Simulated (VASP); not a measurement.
# ZnPt3 (Pm-3m) in VASP: further runs, part 2 of 2

VASP 6.6.1.

### Step 3. Relaxation of cell and atoms, PBEsol, target pressure 5 GPa, at which the enthalpy is minimised

Contents of INCAR:

```
ALGO     = Normal         # electronic algorithm
EDIFF    = 1E-6           # SCF threshold, eV
EDIFFG   = -0.05          # ionic threshold
ENCUT    = 600            # plane-wave cutoff, eV
GGA      = PS             # functional
IBRION   = 2              # ionic algorithm
ISIF     = 3              # what is computed and relaxed
ISMEAR   = -1             # smearing method
LASPH    = T              # aspherical terms in the spheres
LCHARG   = F              # write CHGCAR
LREAL    = F              # projectors in reciprocal space
LWAVE    = F              # write WAVECAR
NELM     = 100            # most SCF steps
NSW      = 80             # ionic steps
PREC     = Accurate       # precision mode
PSTRESS  = 50.0         
SIGMA    = 0.1            # smearing width, eV
```

Contents of KPOINTS:

```
k-points
0
Gamma
  6 6 6
```

Contents of POSCAR:

```
ZnPt3
1.0
    3.8930000000      0.0000000000      0.0000000000
    0.0000000000      3.8930000000      0.0000000000
    0.0000000000      0.0000000000      3.8930000000
Zn Pt
1 3
Direct
    0.0000000000      0.0000000000      0.0000000000
    0.0000000000      0.5000000000      0.5000000000
    0.5000000000      0.0000000000      0.5000000000
    0.5000000000      0.5000000000      0.0000000000
```

Potentials or basis: VASP PAW PBE potentials, release 64 (Zn, Pt).

Started as:

```
$ cat potpaw_PBE.64/Zn/POTCAR potpaw_PBE.64/Pt/POTCAR > POTCAR
$ mpirun -np 1 vasp_std > vasp.out
```

OUTCAR:

```text
EDIFF = 1E-6
   EDIFFG = -0.05
   ENCUT = 600
   GGA = PS
   IBRION = 2
   ISIF = 3
   ISMEAR = -1
   LASPH = T
   LREAL = F
   NELM = 100
   NSW = 80
   PREC = Accurate
   PSTRESS = 50.0

 ion  position               nearest neighbor table
   1  0.000  0.000  0.000-   2 2.75   3 2.75   4 2.75   2 2.75   3 2.75   2 2.75   4 2.75   2 2.75
                             3 2.75   4 2.75   3 2.75   4 2.75
   2  0.000  0.500  0.500-   1 2.75   3 2.75   4 2.75   1 2.75   4 2.75   1 2.75   3 2.75   1 2.75
                             3 2.75   4 2.75   4 2.75   3 2.75
   3  0.500  0.000  0.500-   1 2.75   2 2.75   4 2.75   1 2.75   4 2.75   2 2.75   4 2.75   4 2.75
                             1 2.75   2 2.75   1 2.75   2 2.75
   4  0.500  0.500  0.000-   1 2.75   2 2.75   3 2.75   2 2.75   3 2.75   1 2.75   3 2.75   3 2.75
                             1 2.75   2 2.75   2 2.75   1 2.75

  LATTYP: Found a simple cubic cell.
 ALAT       =     3.8930000000

  Lattice vectors:

 A1 = (   3.8930000000,   0.0000000000,   0.0000000000)
 A2 = (   0.0000000000,   3.8930000000,   0.0000000000)
 A3 = (   0.0000000000,   0.0000000000,   3.8930000000)

Analysis of symmetry for initial positions (statically):
=====================================================================
 Subroutine PRICEL returns:
 Original cell was already a primitive cell.

 Routine SETGRP: Setting up the symmetry group for a
 simple cubic supercell.

 Subroutine GETGRP returns: Found 48 space group operations
 (whereof 48 operations were pure point group operations)
 out of a pool of 48 trial point group operations.
[... 171 lines left out ...]
  -------------------------------------------------------------------------------------
  Total       -1.2117038     -1.2117038     -1.2117038      0.0000000      0.0000000     -0.0000000
  in kB      -32.9043893    -32.9043893    -32.9043893      0.0000000      0.0000000     -0.0000000
  external PRESSURE =     -82.9043893 kB  Pullay stress =      50.0000000 kB
[... 27 lines left out ...]
--------------------------------------- Ionic step        2  -------------------------------------------

 number of electron      42.0000016 magnetization

 E-fermi :  10.9903     XC(G=0): -13.9704

 val. band max:       10.9810738831   @ k =   0.3333   0.3333   0.1667
 cond. band min:      10.9913367335   @ k =   0.5000   0.5000   0.3333
 fundamental gap:      0.0102628503
 Fermi energy:        10.9903087950

 k-point     1 :       0.0000    0.0000    0.0000
  band No.  band energies     occupation
      1      -0.4305      2.00000
      2       2.5737      2.00000
      3       2.7400      2.00000
      4       2.7400      2.00000
      5       3.0402      2.00000
      6       3.0402      2.00000
[... 588 lines left out ...]
--------------------------------------- Ionic step        3  -------------------------------------------

 number of electron      41.9999992 magnetization

 Free energy of the ion-electron system (eV)
  ---------------------------------------------------
  ext. energy  EPLUGINS =         0.00000000
  ---------------------------------------------------
  free energy    TOTEN  =       -23.79047018 eV

  energy without entropy =      -23.68448474  energy(sigma->0) =      -23.73747746

 E-fermi :   9.5581     XC(G=0): -13.4889

 val. band max:        9.5546197735   @ k =   0.5000   0.5000   0.1667
 cond. band min:       9.5603871746   @ k =   0.1667   0.0000   0.0000
 fundamental gap:      0.0057674011
 Fermi energy:         9.5581328239

 k-point     1 :       0.0000    0.0000    0.0000
  band No.  band energies     occupation
      1      -0.9599      2.00000
      2       1.9527      2.00000
      3       1.9527      2.00000
      4       2.1072      2.00000
      5       2.2153      2.00000
      6       2.2153      2.00000
[... 584 lines left out ...]
  energy  without entropy=      -23.6844847412  energy(sigma->0) =      -23.73747746

  enthalpy is  TOTEN    =       -22.0068244679 eV   P V=        1.7836457079

 reached required accuracy - stopping structural energy minimisation
```

CONTCAR:

```text
ZnPt3
   1.00000000000000
     3.8519714277363888    0.0000000000000000   -0.0000000000000000
     0.0000000000000000    3.8519714277363888   -0.0000000000000000
     0.0000000000000000    0.0000000000000000    3.8519714277363888
  Zn              Pt
     1     3
Direct
     0.0000000000000000    0.0000000000000000    0.0000000000000000
     0.0000000000000000    0.5000000000000000    0.5000000000000000
     0.5000000000000000    0.0000000000000000    0.5000000000000000
     0.5000000000000000    0.5000000000000000    0.0000000000000000

  0.00000000E+00  0.00000000E+00  0.00000000E+00
  0.00000000E+00  0.00000000E+00  0.00000000E+00
  0.00000000E+00  0.00000000E+00  0.00000000E+00
  0.00000000E+00  0.00000000E+00  0.00000000E+00
```

Run time: 44 s. Hardware: 1 thread of Intel Xeon 6975P-C (Granite Rapids), shared host; peak memory 0.21 GiB.

What came out:

```yaml
Free_energy: -23.7905 eV
Relaxed_volume: 14.29 Å³/atom
Relaxed_cell: a = 3.852 Å, b = 3.852 Å, c = 3.852 Å, α = 90.00°, β = 90.00°, γ = 90.00°
Space_group_after_relaxing_to_0.05_Å: Pm-3m (No. 221)
Energy_change_on_relaxing_the_enthalpy_is_what_falls: +1.9 meV/atom
Ionic_steps: 3
Pressure_after_relaxing: 4.8 GPa
Band_gap_on_the_k_mesh: none (metal or under the smearing width)
```

The path:
```
step  energy change (eV)  largest force (eV/Å)  pressure (GPa)  volume (Å³)
   1              0.0000                0.0000           -3.29        59.00
   2              0.4833                0.0000           31.80        52.72
   3              0.0074                0.0000            4.81        57.15
```

Final structure:
```cif
data_structure
_symmetry_space_group_name_H-M 'P 1'
_symmetry_Int_Tables_number 1
_cell_length_a 3.8520
_cell_length_b 3.8520
_cell_length_c 3.8520
_cell_angle_alpha 90.000
_cell_angle_beta 90.000
_cell_angle_gamma 90.000
_cell_volume 57.15
loop_
_atom_site_label
_atom_site_type_symbol
_atom_site_fract_x
_atom_site_fract_y
_atom_site_fract_z
_atom_site_occupancy
Zn1 Zn 0.00000 0.00000 0.00000 1
Pt1 Pt 0.00000 0.50000 0.50000 1
Pt2 Pt 0.50000 0.00000 0.50000 1
Pt3 Pt 0.50000 0.50000 0.00000 1
```

Levels at points of the mesh, in eV from the Fermi level:
```tsv
k point	band 19	band 20	band 21	band 22	band 23	band 24
(0.00, 0.00, 0.00)	0.82	0.82	0.82	1.08	1.08	1.08
(0.50, 0.00, 0.00)	-2.02	-1.80	-0.60	0.82	5.25	7.13
(0.50, 0.50, 0.00)	-1.64	-1.37	-1.36	0.10	2.09	2.09
(0.50, 0.50, 0.50)	-1.29	-1.29	-0.41	0.34	0.34	0.34
```

Caveat: the cell is relaxed towards a set pressure, so the enthalpy falls and the energy may rise; the PAW data sets were made with another functional, which shifts forces and pressure a little; the relaxation stopped at a loose force limit of 0.05 eV/Å, so its end isn't a converged minimum.

### Step 4. Relaxation of cell and atoms, PBEsol, target pressure 10 GPa, at which the enthalpy is minimised

Contents of INCAR:

```
SYSTEM = ZnPt3
  ALGO = Normal
  EDIFF = 1E-7
  EDIFFG = -0.05
  ENCUT = 600
  GGA = PS
  IBRION = 2
  ISIF = 3
  ISMEAR = -1
  LASPH = .TRUE.
  LCHARG = .FALSE.
  LREAL = .FALSE.
  LWAVE = .FALSE.
  NELM = 80
  NSW = 80
  PREC = Accurate
  PSTRESS = 100.0
  SIGMA = 0.1
```

Contents of KPOINTS:

```
k-points
0
G
  6 6 6
  0 0 0
```

POSCAR is that of step 3.

Started as:

```
$ cat potpaw_PBE.64/Zn/POTCAR potpaw_PBE.64/Pt/POTCAR > POTCAR
$ mpirun -np 1 vasp_std > vasp.out
```

Wall time 57 s (1 thread of Intel Xeon 6975P-C (Granite Rapids), shared host); peak memory 0.21 GiB.

The run converged. Its results:

- Free energy: -23.7444 eV
- Relaxed volume: 14.03 Å³/atom
- Relaxed cell: a = 3.829 Å, b = 3.829 Å, c = 3.829 Å, α = 90.00°, β = 90.00°, γ = 90.00°
- Space group after relaxing (to 0.05 Å): Pm-3m (No. 221)
- Energy change on relaxing (the enthalpy is what falls): +13.4 meV/atom
- Ionic steps: 4
- Pressure after relaxing: 9.9 GPa
- Band gap on the k mesh: none (metal or under the smearing width)

The path:
```
step  energy change (eV)  largest force (eV/Å)  pressure (GPa)  volume (Å³)
   1              0.0000                0.0000           -3.20        59.00
   2              1.5109                0.0000           64.44        49.22
   3              0.0469                0.0000            9.27        56.25
   4              0.0535                0.0000            9.87        56.14
```

Final structure:
```yaml
crystal:
  lattice:
    - [3.82900, 0.00000, 0.00000]
    - [0.00000, 3.82900, 0.00000]
    - [0.00000, 0.00000, 3.82900]
  atoms:
    - { symbol: Zn, position: [0.00000, 0.00000, 0.00000] }
    - { symbol: Pt, position: [0.00000, 0.50000, 0.50000] }
    - { symbol: Pt, position: [0.50000, 0.00000, 0.50000] }
    - { symbol: Pt, position: [0.50000, 0.50000, 0.00000] }
```

Levels at points of the mesh, in eV from the Fermi level:
| k point | band 17 | band 18 | band 19 | band 20 | band 21 | band 22 | band 23 | band 24 | band 25 |
| --- | --- | --- | --- | --- | --- | --- | --- | --- | --- |
| (0.00, 0.00, 0.00) | -0.71 | 0.36 | 0.85 | 0.85 | 0.85 | 1.04 | 1.04 | 1.04 | 7.36 |
| (0.50, 0.00, 0.00) | -2.36 | -2.08 | -2.08 | -1.85 | -0.61 | 0.85 | 5.33 | 7.21 | 7.21 |
| (0.50, 0.50, 0.00) | -2.56 | -2.55 | -1.69 | -1.41 | -1.38 | 0.09 | 2.14 | 2.14 | 8.36 |
| (0.50, 0.50, 0.50) | -1.39 | -1.39 | -1.32 | -1.32 | -0.47 | 0.36 | 0.36 | 0.36 | 4.70 |

Caveat: the cell is relaxed towards a set pressure, so the enthalpy falls and the energy may rise; the PAW data sets were made with another functional, which shifts forces and pressure a little; the relaxation stopped at a loose force limit of 0.05 eV/Å, so its end isn't a converged minimum. Spin-orbit coupling is left out, which matters for the levels of Pt.

### Step 5. Relaxation of cell and atoms, PBEsol, target pressure 20 GPa, at which the enthalpy is minimised

Contents of INCAR:

```
SYSTEM = ZnPt3
ALGO = Normal
EDIFF = 1E-6
EDIFFG = -0.05
ENCUT = 600
GGA = PS
IBRION = 2
ISIF = 3
ISMEAR = -1
LASPH = .TRUE.
LCHARG = .FALSE.
LREAL = .FALSE.
LWAVE = .FALSE.
NELM = 100
NSW = 80
PREC = Accurate
PSTRESS = 200.0
SIGMA = 0.1
```

KPOINTS is that of step 4.

POSCAR is that of step 4.

Potentials or basis: VASP PAW PBE potentials, release 64 (Zn, Pt).

Started as:

```
$ cat potpaw_PBE.64/Zn/POTCAR potpaw_PBE.64/Pt/POTCAR > POTCAR
$ mpirun -np 1 vasp_std > vasp.out
```

OUTCAR:

```text
SYSTEM = ZnPt3
   EDIFF = 1E-6
   EDIFFG = -0.05
   ENCUT = 600
   GGA = PS
   IBRION = 2
   ISIF = 3
   ISMEAR = -1
   LASPH = .TRUE.
   LREAL = .FALSE.
   NELM = 100
   NSW = 80
   PREC = Accurate
   PSTRESS = 200.0

 ion  position               nearest neighbor table
   1  0.000  0.000  0.000-   2 2.75   3 2.75   4 2.75   2 2.75   3 2.75   2 2.75   4 2.75   2 2.75
                             3 2.75   4 2.75   3 2.75   4 2.75
   2  0.000  0.500  0.500-   1 2.75   3 2.75   4 2.75   1 2.75   4 2.75   1 2.75   3 2.75   1 2.75
                             3 2.75   4 2.75   4 2.75   3 2.75
   3  0.500  0.000  0.500-   1 2.75   2 2.75   4 2.75   1 2.75   4 2.75   2 2.75   4 2.75   4 2.75
                             1 2.75   2 2.75   1 2.75   2 2.75
   4  0.500  0.500  0.000-   1 2.75   2 2.75   3 2.75   2 2.75   3 2.75   1 2.75   3 2.75   3 2.75
                             1 2.75   2 2.75   2 2.75   1 2.75

  LATTYP: Found a simple cubic cell.
 ALAT       =     3.8930000000

  Lattice vectors:

 A1 = (   3.8930000000,   0.0000000000,   0.0000000000)
 A2 = (   0.0000000000,   3.8930000000,   0.0000000000)
 A3 = (   0.0000000000,   0.0000000000,   3.8930000000)

Analysis of symmetry for initial positions (statically):
=====================================================================
 Subroutine PRICEL returns:
 Original cell was already a primitive cell.

 Routine SETGRP: Setting up the symmetry group for a
 simple cubic supercell.

 Subroutine GETGRP returns: Found 48 space group operations
[... 150 lines left out ...]
  volume of cell :       59.00
 maximum number of plane-waves:      1984
 NGX is ok and might be reduce to    32
   NGX = 15   NGY = 15   NGZ = 15

--------------------------------------- Ionic step        1  -------------------------------------------

 number of electron      41.9999986 magnetization

 Free energy of the ion-electron system (eV)
  ---------------------------------------------------
  ext. energy  EPLUGINS =         0.00000000
  ---------------------------------------------------
  free energy    TOTEN  =       -23.79790259 eV

  energy without entropy =      -23.68569503  energy(sigma->0) =      -23.74179881

 E-fermi :   9.0311     XC(G=0): -13.3019

 val. band max:        9.0246306976   @ k =   0.1667   0.0000   0.0000
 cond. band min:       9.0318077597   @ k =   0.3333   0.1667   0.1667
 fundamental gap:      0.0071770621
 Fermi energy:         9.0311000534

 k-point     1 :       0.0000    0.0000    0.0000
  band No.  band energies     occupation
      1      -1.1512      2.00000
      2       1.6407      2.00000
      3       1.6407      2.00000
      4       1.8843      2.00000
      5       1.8843      2.00000
      6       1.8843      2.00000
[... 708 lines left out ...]
--------------------------------------- Ionic step        5  -------------------------------------------

 number of electron      42.0000007 magnetization

 Free energy of the ion-electron system (eV)
  ---------------------------------------------------
  ext. energy  EPLUGINS =         0.00000000
  ---------------------------------------------------
  free energy    TOTEN  =       -23.58500920 eV

  energy without entropy =      -23.48783213  energy(sigma->0) =      -23.53642066

 E-fermi :  10.4158     XC(G=0): -13.7815

 val. band max:       10.4101461292   @ k =   0.5000   0.5000   0.3333
 cond. band min:      10.4320750260   @ k =   0.1667   0.0000   0.0000
 fundamental gap:      0.0219288968
 Fermi energy:        10.4158182846

 k-point     1 :       0.0000    0.0000    0.0000
  band No.  band energies     occupation
      1      -0.6447      2.00000
      2       2.3890      2.00000
      3       2.4345      2.00000
      4       2.4345      2.00000
      5       2.7222      2.00000
      6       2.7222      2.00000
[... 584 lines left out ...]
  energy  without entropy=      -23.4878321324  energy(sigma->0) =      -23.53642066

  enthalpy is  TOTEN    =       -16.7934639385 eV   P V=        6.7915452579

 reached required accuracy - stopping structural energy minimisation
```

CONTCAR:

```text
ZnPt3
   1.00000000000000
     3.7892191947935934    0.0000000000000000   -0.0000000000000000
     0.0000000000000000    3.7892191947935934   -0.0000000000000000
     0.0000000000000000    0.0000000000000000    3.7892191947935934
  Zn              Pt
     1     3
Direct
     0.0000000000000000    0.0000000000000000    0.0000000000000000
     0.0000000000000000    0.5000000000000000    0.5000000000000000
     0.5000000000000000    0.0000000000000000    0.5000000000000000
     0.5000000000000000    0.5000000000000000    0.0000000000000000

  0.00000000E+00  0.00000000E+00  0.00000000E+00
  0.00000000E+00  0.00000000E+00  0.00000000E+00
  0.00000000E+00  0.00000000E+00  0.00000000E+00
  0.00000000E+00  0.00000000E+00  0.00000000E+00
```

It took 54 s on 1 thread of Intel Xeon 6975P-C (Granite Rapids), shared host; peak memory 0.21 GiB.

Results:

- Free energy: -23.5850 eV
- Relaxed volume: 13.60 Å³/atom
- Relaxed cell: a = 3.789 Å, b = 3.789 Å, c = 3.789 Å, α = 90.00°, β = 90.00°, γ = 90.00°
- Space group after relaxing (to 0.05 Å): Pm-3m (No. 221)
- Energy change on relaxing (the enthalpy is what falls): +53.2 meV/atom
- Ionic steps: 5
- Pressure after relaxing: 20.0 GPa
- Band gap on the k mesh: none (metal or under the smearing width)

The path:
```tsv
step	energy change (eV)	largest force (eV/Å)	pressure (GPa)	volume (Å³)
1	0.0000	0.0000	-3.29	59.00
2	6.2483	0.0000	175.78	42.52
3	0.1644	0.0000	17.34	54.82
4	0.1970	0.0000	19.16	54.54
5	0.2129	0.0000	19.99	54.41
```

Final structure:
```yaml
crystal:
  lattice:
    - [3.78922, 0.00000, 0.00000]
    - [0.00000, 3.78922, 0.00000]
    - [0.00000, 0.00000, 3.78922]
  atoms:
    - { symbol: Zn, position: [0.00000, 0.00000, 0.00000] }
    - { symbol: Pt, position: [0.00000, 0.50000, 0.50000] }
    - { symbol: Pt, position: [0.50000, 0.00000, 0.50000] }
    - { symbol: Pt, position: [0.50000, 0.50000, 0.00000] }
```

Levels at points of the mesh, in eV from the Fermi level:
```
           k point  band 18  band 19  band 20  band 21  band 22  band 23  band 24  band 25
(0.00, 0.00, 0.00)     0.39     0.91     0.91     0.91     0.97     0.97     0.97     7.66
(0.50, 0.00, 0.00)    -2.19    -2.19    -1.95    -0.64     0.91     5.48     7.34     7.34
(0.50, 0.50, 0.00)    -2.68    -1.78    -1.48    -1.41     0.09     2.24     2.24     8.51
(0.50, 0.50, 0.50)    -1.53    -1.37    -1.37    -0.57     0.39     0.39     0.39     4.91
```

Caveat: the cell is relaxed towards a set pressure, so the enthalpy falls and the energy may rise; the PAW data sets were made with another functional, which shifts forces and pressure a little; the relaxation stopped at a loose force limit of 0.05 eV/Å, so its end isn't a converged minimum. The run has no spin-orbit coupling, so splittings on Pt are missing.

### Step 6. Summary

```csv
cell,target pressure,gap on the mesh (eV),pressure (GPa)
relaxed,-,none,0.0
relaxed to 5 GPa,5 GPa,none,4.8
relaxed to 10 GPa,10 GPa,none,9.9
relaxed to 20 GPa,20 GPa,none,20.0
```

Alike in all rows: task relaxation of cell and atoms; level PBEsol; potentials or basis VASP PAW PBE potentials, release 64 (Zn, Pt); no spin polarisation; k mesh 6 × 6 × 6; cutoff (eV) 600; smearing fermi-dirac 0.1 eV.

Caveats: the PAW data sets were made with another functional, which shifts forces and pressure a little; the relaxation stopped at a loose force limit of 0.05 eV/Å, so its end isn't a converged minimum; the cell is relaxed towards a set pressure, so the enthalpy falls and the energy may rise (some runs).

Absolute energies hang on the potentials; compare differences alone.
